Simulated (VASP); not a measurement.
**KNaCl2: single point with PBE**

Crystal: KNaCl2.

```
K Cl Na
1.0
     2.08632    1.20454    6.94949
    -2.08632    1.20454    6.94949
     0.00000   -2.40908    6.94949
K Cl Na
1 2 1
Direct
  0.49952 0.49952 0.49952
  0.25953 0.25953 0.25953
  0.74047 0.74047 0.74047
  0.00000 0.00000 0.00000
```

The cell comes from a database or a generator and needn't be the stable form of this composition.

```
Program                : VASP 6.6.1
Task                   : single point
Functional             : PBE
Potentials or basis    : VASP PAW PBE potentials, release 64 (K_sv, Cl, Na_pv)
Cutoff                 : 520 eV
k mesh                 : 6 × 6 × 6
Occupations            : gaussian, width 0.1 eV
Spin                   : no spin polarisation
Dipole correction      : no
Further INCAR settings : ALGO = Normal; EDIFF = 1e-07; NBANDS = 23
```

```yaml
Pressure: 1.1 GPa
Largest_force: 0.032 eV/Å
Band_gap_on_the_k_mesh: 5.12 eV, direct
```

Forces in eV/Å, atoms in the order of the input:
```
K    0.000  0.000  0.030
Cl   0.000  0.000 -0.032
Cl   0.000  0.000  0.014
Na   0.000  0.000 -0.012
```

Stress tensor (GPa, compression positive):
```
1.11 0.00 0.00
0.00 1.11 0.00
0.00 0.00 1.01
```

Levels at points of the mesh, in eV from the valence-band top:
| k point | band 11 | band 12 | band 13 | band 14 | band 15 | band 16 | band 17 | band 18 | band 19 | band 20 |
| --- | --- | --- | --- | --- | --- | --- | --- | --- | --- | --- |
| (0.00, 0.00, 0.00) | -0.31 | -0.31 | -0.01 | -0.01 | 0.00 | 5.12 | 7.42 | 8.07 | 9.02 | 9.02 |
| (0.50, 0.00, 0.00) | -1.24 | -0.68 | -0.53 | -0.34 | -0.21 | 7.14 | 8.08 | 8.43 | 9.34 | 9.76 |
| (0.50, 0.50, 0.00) | -1.16 | -0.44 | -0.39 | -0.35 | -0.29 | 6.81 | 7.51 | 7.97 | 9.79 | 10.73 |
| (0.50, 0.50, 0.50) | -0.62 | -0.18 | -0.18 | -0.14 | -0.14 | 6.46 | 6.49 | 7.61 | 9.23 | 9.23 |

Run time: 2.4 min on 1 thread of Intel(R) Xeon(R) 6975P-C (Granite Rapids), with other jobs on the host, peak memory 0.45 GiB.

A k mesh can miss the band edges.
